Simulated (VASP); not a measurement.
Crystal: In2Au.

```xyz
3
Lattice="0.0000 3.2510 3.2510 3.2510 0.0000 3.2510 3.2510 3.2510 0.0000" Properties=species:S:1:pos:R:3 pbc="T T T"
Au    0.0000    0.0000    0.0000
In    4.8765    4.8765    4.8765
In    1.6255    1.6255    1.6255
```

Base run:

- Program: VASP 6.6.1
- Functional: revTPSS
- Potentials or basis: VASP PAW PBE potentials, release 64 (Au, In_d)
- Cutoff: 520 eV
- k mesh: 7 × 7 × 7
- Occupations: fermi-dirac, width 0.05 eV
- Spin: no spin polarisation

Its results: pressure 1.1 GPa.

The run is repeated on the same cell with these changes: functional from revTPSS to TPSS. What comes out?

Pressure 3.5 GPa.

Caveats: the PAW data sets were made with another functional, which shifts forces and pressure a little.

Of two timed runs behind this (inputs of 3 atoms), the shorter took 7.7 min of wall time and the longer 9.7 min, on one MPI rank of AMD EPYC 9R45 (Zen 5). The hosts were shared, so the times are rough.
